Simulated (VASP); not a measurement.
# Cd3Pd (Pm-3m) in VASP: a series of runs, part 3 of 3

VASP 6.6.1. The steps go on from the part before.

### Step 5. Single point, PBEsol+D4

This run uses another cell than the first one, of 19.38 Å³/atom.

File INCAR:

```
ALGO = Normal
EDIFF = 1E-6
ENCUT = 520
GGA = PS
ISIF = 2
ISMEAR = 1
IVDW = 13
LASPH = True
LCHARG = True
LELF = True
LREAL = False
LVHAR = True
LWAVE = False
NBANDS = 31
NELM = 60
PREC = Accurate
SIGMA = 0.1
```

File KPOINTS:

```
k-points
0
Gamma
  6 6 6
```

File POSCAR:

```
Cd3Pd
1.0
    4.2638600746      0.0000000000      0.0000000000
    0.0000000000      4.2638600746      0.0000000000
    0.0000000000      0.0000000000      4.2638600746
Cd Pd
3 1
Direct
    0.0000000000      0.5000000000      0.5000000000
    0.5000000000      0.0000000000      0.5000000000
    0.5000000000      0.5000000000      0.0000000000
    0.0000000000      0.0000000000      0.0000000000
```

Potentials or basis: VASP PAW PBE potentials, release 64 (Cd, Pd).

Run with:

```console
> cat potpaw_PBE.64/Cd/POTCAR potpaw_PBE.64/Pd/POTCAR > POTCAR
> mpirun -np 1 vasp_std > vasp.out
```

OUTCAR:

```text
EDIFF = 1E-6
   ENCUT = 520
   GGA = PS
   ISIF = 2
   ISMEAR = 1
   IVDW = 13
   LASPH = True
   LREAL = False
   NELM = 60
   PREC = Accurate

 ion  position               nearest neighbor table
   1  0.000  0.500  0.500-   2 3.02   3 3.02   4 3.02   3 3.02   4 3.02   2 3.02   4 3.02   4 3.02
                             2 3.02   3 3.02   3 3.02   2 3.02
   2  0.500  0.000  0.500-   1 3.02   3 3.02   4 3.02   3 3.02   4 3.02   1 3.02   3 3.02   3 3.02
                             1 3.02   4 3.02   4 3.02   1 3.02
   3  0.500  0.500  0.000-   1 3.02   2 3.02   4 3.02   1 3.02   2 3.02   2 3.02   4 3.02   2 3.02
                             1 3.02   4 3.02   1 3.02   4 3.02
   4  0.000  0.000  0.000-   1 3.02   2 3.02   3 3.02   1 3.02   2 3.02   1 3.02   3 3.02   1 3.02
                             2 3.02   3 3.02   2 3.02   3 3.02

  LATTYP: Found a simple cubic cell.
 ALAT       =     4.2638600746

  Lattice vectors:

 A1 = (   4.2638600746,   0.0000000000,   0.0000000000)
 A2 = (   0.0000000000,   4.2638600746,   0.0000000000)
 A3 = (   0.0000000000,   0.0000000000,   4.2638600746)

Analysis of symmetry for initial positions (statically):
=====================================================================
 Subroutine PRICEL returns:
 Original cell was already a primitive cell.

 Routine SETGRP: Setting up the symmetry group for a
 simple cubic supercell.

 Subroutine GETGRP returns: Found 48 space group operations
 (whereof 48 operations were pure point group operations)
 out of a pool of 48 trial point group operations.

The static configuration has the point symmetry O_h .

Analysis of symmetry for dynamics (positions and initial velocities):
=====================================================================
 Subroutine PRICEL returns:
 Original cell was already a primitive cell.

 Routine SETGRP: Setting up the symmetry group for a
 simple cubic supercell.

 Subroutine GETGRP returns: Found 48 space group operations
 (whereof 48 operations were pure point group operations)
 out of a pool of 48 trial point group operations.

The dynamic configuration has the point symmetry O_h .

 Subroutine INISYM returns: Found 48 space group operations
 (whereof 48 operations are pure point group operations),
 and found     1 'primitive' translations

----------------------------------------------------------------------------------------

                                     Primitive cell

  volume of cell :      77.5191

  direct lattice vectors                    reciprocal lattice vectors
     4.263860075  0.000000000  0.000000000     0.234529272  0.000000000  0.000000000
     0.000000000  4.263860075  0.000000000     0.000000000  0.234529272  0.000000000
     0.000000000  0.000000000  4.263860075     0.000000000  0.000000000  0.234529272

  length of vectors
     4.263860075  4.263860075  4.263860075     0.234529272  0.234529272  0.234529272

  position of ions in fractional coordinates (direct lattice)
     0.000000000  0.500000000  0.500000000
     0.500000000  0.000000000  0.500000000
     0.500000000  0.500000000  0.000000000
     0.000000000  0.000000000  0.000000000

  ion indices of the primitive-cell ions
   primitive index   ion index
                 1           1
[... 27 lines left out ...]

 Found     20 irreducible k-points:

 Following reciprocal coordinates:
            Coordinates               Weight
  0.000000  0.000000  0.000000      1.000000
  0.166667  0.000000  0.000000      6.000000
  0.333333  0.000000  0.000000      6.000000
  0.500000  0.000000  0.000000      3.000000
  0.166667  0.166667  0.000000     12.000000
  0.333333  0.166667  0.000000     24.000000
[... 12 lines left out ...]
  0.500000  0.500000  0.333333      6.000000
  0.500000  0.500000  0.500000      1.000000
   k-points           NKPTS =     20   k-points in BZ     NKDIM =     20   number of bands    NBANDS=     31
   number of dos      NEDOS =    301   number of ions     NIONS =      4
   total plane-waves  NPLWV =  32768
   dimension x,y,z NGX =    32 NGY =   32 NGZ =   32
   dimension x,y,z NGXF=    64 NGYF=   64 NGZF=   64
   ions per type =               3   1
   NGX,Y,Z   is equivalent  to a cutoff of  12.48, 12.48, 12.48 a.u.
   NGXF,Y,Z  is equivalent  to a cutoff of  24.95, 24.95, 24.95 a.u.
 SYSTEM =  unknown system
   PREC   = accura    normal or accurate (medium, high low for compatibility)
   ISTART =      0    job   : 0-new  1-cont  2-samecut
   ICHARG =      2    charge: 1-file 2-atom 10-const
   ISPIN  =      1    spin polarized calculation?
   LNONCOLLINEAR =      F non collinear calculations
   LSORBIT =      F    spin-orbit coupling
   LASPH  =      T    aspherical Exc in radial PAW
   ENCUT  =  520.0 eV  38.22 Ry    6.18 a.u.   7.93  7.93  7.93*2*pi/ulx,y,z
   NELM   =     60;   NELMIN=  2; NELMDL= -5     # of ELM steps
   EDIFF  = 0.1E-05   stopping-criterion for ELM
   LREAL  =      F    real-space projection
   EDIFFG = 0.1E-04   stopping-criterion for IOM
   NSW    =      0    number of steps for IOM
   IBRION =     -1    ionic relax: 0-MD 1-quasi-New 2-CG
   NFREE  =      0    steps in history (QN), initial steepest desc. (CG)
   ISIF   =      2    stress and relaxation
   ISYM   =      2    0-nonsym 1-usesym 2-fastsym
   POTIM  = 0.5000    time-step for ionic-motion
   TEBEG  =    0.0;   TEEND  =   0.0 temperature during run
   PSTRESS=    0.0 pullay stress
   NELECT =      46.0000    total number of electrons
   NUPDOWN=      -1.0000    fix difference up-down
   EMIN   =  10.00;   EMAX   =-10.00  energy-range for DOS
   EFERMI =   0.00;   METHOD = LEGACY
   ISMEAR =     1;   SIGMA  =   0.10  broadening in eV -4-tet -1-fermi 0-gaus
   EFERMI_NEDOS =   21; number of points for ismear=-14 and -15
   IALGO  =     38    algorithm
   IMIX   =      4    mixing-type and parameters
     AMIX     =   0.40;   BMIX     =  1.00
     AMIX_MAG =   1.60;   BMIX_MAG =  1.00
  volume/ion in A,a.u.               =      19.38       130.78
  Fermi-wavevector in a.u.,A,eV,Ry     =   1.375702  2.599701 25.749803  1.892557
  Thomas-Fermi vector in A             =   2.501014
   LORBIT       =      0    0 simple, 1 ext, 2 COOP (PROOUT), +10 PAW based schemes
   GGA     = PS    functional components
   LHFCALC =     F    Hartree Fock is set to
   AEXX    =    0.0000 exact exchange contribution
   IVDW    =    13    specifies the selected vdW correction
   LEPSILON=     F    determine dielectric tensor
   LRPA    =     F    only Hartree local field effects (RPA)
 non-spin polarized calculation
 Methfessel and Paxton  Order N= 1 SIGMA  =   0.10
  energy-cutoff  :      520.00
  volume of cell :       77.52
 maximum number of plane-waves:      2176
 NGX is ok and might be reduce to    32
   NGX = 15   NGY = 15   NGZ = 15

 number of electron      45.9999991 magnetization

 Free energy of the ion-electron system (eV)
  ---------------------------------------------------
  ext. energy  EPLUGINS =         0.00000000
  ---------------------------------------------------
  free energy    TOTEN  =       -10.41188582 eV

  energy without entropy =      -10.40967122  energy(sigma->0) =      -10.41114762

 E-fermi :   4.1424     XC(G=0): -11.7894

 val. band max:        3.9440876927   @ k =   0.0000   0.0000   0.0000
 cond. band min:       4.1736758933   @ k =   0.3333   0.1667   0.0000
 fundamental gap:      0.2295882006
 Fermi energy:         4.1423965795

 k-point     1 :       0.0000    0.0000    0.0000
  band No.  band energies     occupation
      1      -5.8232      2.00000
      2      -5.5652      2.00000
      3      -5.5652      2.00000
      4      -5.5652      2.00000
      5      -5.2319      2.00000
      6      -5.2319      2.00000
[... 669 lines left out ...]
     30      18.1231      0.00000
     31      18.1233      0.00000

------------------------ aborting loop because EDIFF is reached ----------------------------------------

  DFT-D4 for vdW energy calculation

  Edisp (eV):   -1.00716

  FORCE on cell =-STRESS in cart. coord.  units (eV):
  Direction    XX          YY          ZZ          XY          YZ          ZX
  --------------------------------------------------------------------------------------
  -------------------------------------------------------------------------------------
  Total      -3.80639    -3.80639    -3.80639    -0.00000    -0.00000    -0.00000
  in kB     -78.67106   -78.67106   -78.67106    -0.00000    -0.00000    -0.00000
  external pressure =      -78.67 kB  Pullay stress =        0.00 kB

 VOLUME and BASIS-vectors are now :
 -----------------------------------------------------------------------------
  energy-cutoff  :      520.00
  volume of cell :       77.52
      direct lattice vectors                 reciprocal lattice vectors
     4.263860075  0.000000000  0.000000000     0.234529272  0.000000000  0.000000000
     0.000000000  4.263860075  0.000000000     0.000000000  0.234529272  0.000000000
     0.000000000  0.000000000  4.263860075     0.000000000  0.000000000  0.234529272

 POSITION                                       TOTAL-FORCE (eV/Angst)
 -----------------------------------------------------------------------------------
      0.00000      2.13193      2.13193         0.000000      0.000000      0.000000
      2.13193      0.00000      2.13193         0.000000      0.000000      0.000000
      2.13193      2.13193      0.00000         0.000000      0.000000      0.000000
      0.00000      0.00000      0.00000         0.000000      0.000000      0.000000
 -----------------------------------------------------------------------------------
    total drift:                                0.000000     -0.000000     -0.000000

  FREE ENERGIE OF THE ION-ELECTRON SYSTEM (eV)
  ---------------------------------------------------
  free  energy   TOTEN  =       -11.4190419020 eV

  energy  without entropy=      -11.4168273019  energy(sigma->0) =      -11.41830370
```

Wall time 58 s (1 thread of AMD EPYC 7R13, shared host); peak memory 0.17 GiB.

Results:

```
Free energy                : -11.4190 eV
Pressure                   : -7.9 GPa
Band gap on the k mesh     : zero (bands 23 and 24 overlap by 4.66 eV)
Dispersion energy per atom : -0.252 eV
```

Caveat: the cell stands under tension; the PAW data sets were made with another functional, which shifts forces and pressure a little.

### Step 6. Single point, PBEsol+D4

This run uses another cell than the first one, of 19.75 Å³/atom.

File INCAR:

```
SYSTEM = Cd3Pd
PREC = Accurate ; ENCUT = 520
EDIFF = 1E-6 ; ISMEAR = 1
SIGMA = 0.1 ; LREAL = .FALSE.
LASPH = .TRUE. ; NELM = 60
ALGO = Normal ; ISIF = 2
LWAVE = .FALSE. ; LCHARG = .TRUE.
GGA = PS ; IVDW = 13
LELF = .TRUE. ; LVHAR = .TRUE.
NBANDS = 31
```

File KPOINTS:

```
regular mesh
0
G
  6 6 6
  0 0 0
```

File POSCAR:

```
Cd3Pd
1.0
    4.2910191513      0.0000000000      0.0000000000
    0.0000000000      4.2910191513      0.0000000000
    0.0000000000      0.0000000000      4.2910191513
Cd Pd
3 1
Direct
    0.0000000000      0.5000000000      0.5000000000
    0.5000000000      0.0000000000      0.5000000000
    0.5000000000      0.5000000000      0.0000000000
    0.0000000000      0.0000000000      0.0000000000
```

Potentials or basis: VASP PAW PBE potentials, release 64 (Cd, Pd).

Run with:

```console
> cat potpaw_PBE.64/Cd/POTCAR potpaw_PBE.64/Pd/POTCAR > POTCAR
> mpirun -np 1 vasp_std > vasp.out
```

Run time: 45 s. Hardware: 1 thread of AMD EPYC 7R13, shared host; peak memory 0.16 GiB.

The run converged. Its results:

| Item | Value |
| --- | --- |
| Free energy | -11.3405 eV |
| Pressure | -9.1 GPa |
| Band gap on the k mesh | zero (bands 23 and 24 overlap by 4.49 eV) |
| Dispersion energy per atom | -0.247 eV |

Levels at points of the mesh, in eV from the Fermi level:
```
           k point  band 21  band 22  band 23  band 24  band 25  band 26
(0.00, 0.00, 0.00)    -2.07    -0.15    -0.15    -0.15     3.20     3.20
(0.50, 0.00, 0.00)    -2.10    -2.07     2.94     3.28     3.28     3.53
(0.50, 0.50, 0.00)    -2.61    -2.13    -1.25    -1.11     5.20     5.68
(0.50, 0.50, 0.50)    -1.99    -1.55    -1.55    -1.55     0.71     0.71
```

Caveat: the cell stands under tension; the PAW data sets were made with another functional, which shifts forces and pressure a little.

### Step 7. Summary

```csv
cell,gap on the mesh (eV),pressure (GPa)
"a = 4.180 Å, 4 atoms",none,-3.1
"a = 4.208 Å, 4 atoms",none,-4.9
"a = 4.236 Å, 4 atoms",none,-6.5
"a = 4.264 Å, 4 atoms",none,-7.9
"a = 4.291 Å, 4 atoms",none,-9.1
```

Alike in all rows: task single point; level PBEsol+D4; potentials or basis VASP PAW PBE potentials, release 64 (Cd, Pd); no spin polarisation; k mesh 6 × 6 × 6; cutoff (eV) 520; smearing methfessel-paxton 0.1 eV.

Caveats: the cell stands under tension; the PAW data sets were made with another functional, which shifts forces and pressure a little.

Total energies depend on the potentials used, so only differences within one code and one set of settings carry meaning.
